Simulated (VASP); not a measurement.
**Si: single point with PBEsol**

Si:

```xyz
2
Lattice="2.6725 0.0000 0.0000 -1.3362 2.3144 0.0000 0.0000 0.0000 4.4936" Properties=species:S:1:pos:R:3 pbc="T T T"
Si    0.0000    1.5429    1.1234
Si    1.3362    0.7715    3.3702
```

| Property | Result |
| --- | --- |
| Program | VASP 6.6.1 |
| Task | single point |
| Functional | PBEsol |
| Potentials or basis | VASP PAW PBE potentials, release 64 (Si) |
| Cutoff | 500 eV |
| k mesh | 12 × 12 × 6 |
| Occupations | gaussian, width 0.1 eV |
| Spin | no spin polarisation |
| Dipole correction | no |
| Further INCAR settings | ALGO = Normal; EDIFF = 1e-06; NBANDS = 11 |

| Item | Value |
| --- | --- |
| Pressure | 0.4 GPa |
| Band gap on the k mesh | zero (band 4 reaches 19.60 eV, above the bottom of band 5 at 6.92 eV) |

Levels at points of the mesh, in eV from the Fermi level:
| k point | band 1 | band 2 | band 3 | band 4 | band 5 | band 6 | band 7 | band 8 |
| --- | --- | --- | --- | --- | --- | --- | --- | --- |
| (0.00, 0.00, 0.00) | -14.82 | -8.12 | -7.34 | 8.96 | 8.96 | 10.25 | 10.25 | 11.02 |
| (0.50, 0.00, 0.00) | -8.42 | -7.85 | -1.82 | -1.65 | -1.37 | -0.10 | 3.70 | 5.88 |
| (0.00, 0.00, 0.50) | -13.03 | -13.03 | 0.76 | 0.76 | 10.34 | 10.34 | 10.34 | 10.34 |
| (0.50, 0.00, 0.50) | -6.69 | -6.69 | -6.10 | -6.10 | 5.25 | 5.25 | 5.95 | 5.95 |

Run time: 6.2 s on 1 thread of Intel(R) Xeon(R) 6975P-C (Granite Rapids) (shared host), peak memory 0.14 GiB.

Caveat: the PAW data sets were made with another functional, which shifts forces and pressure a little.
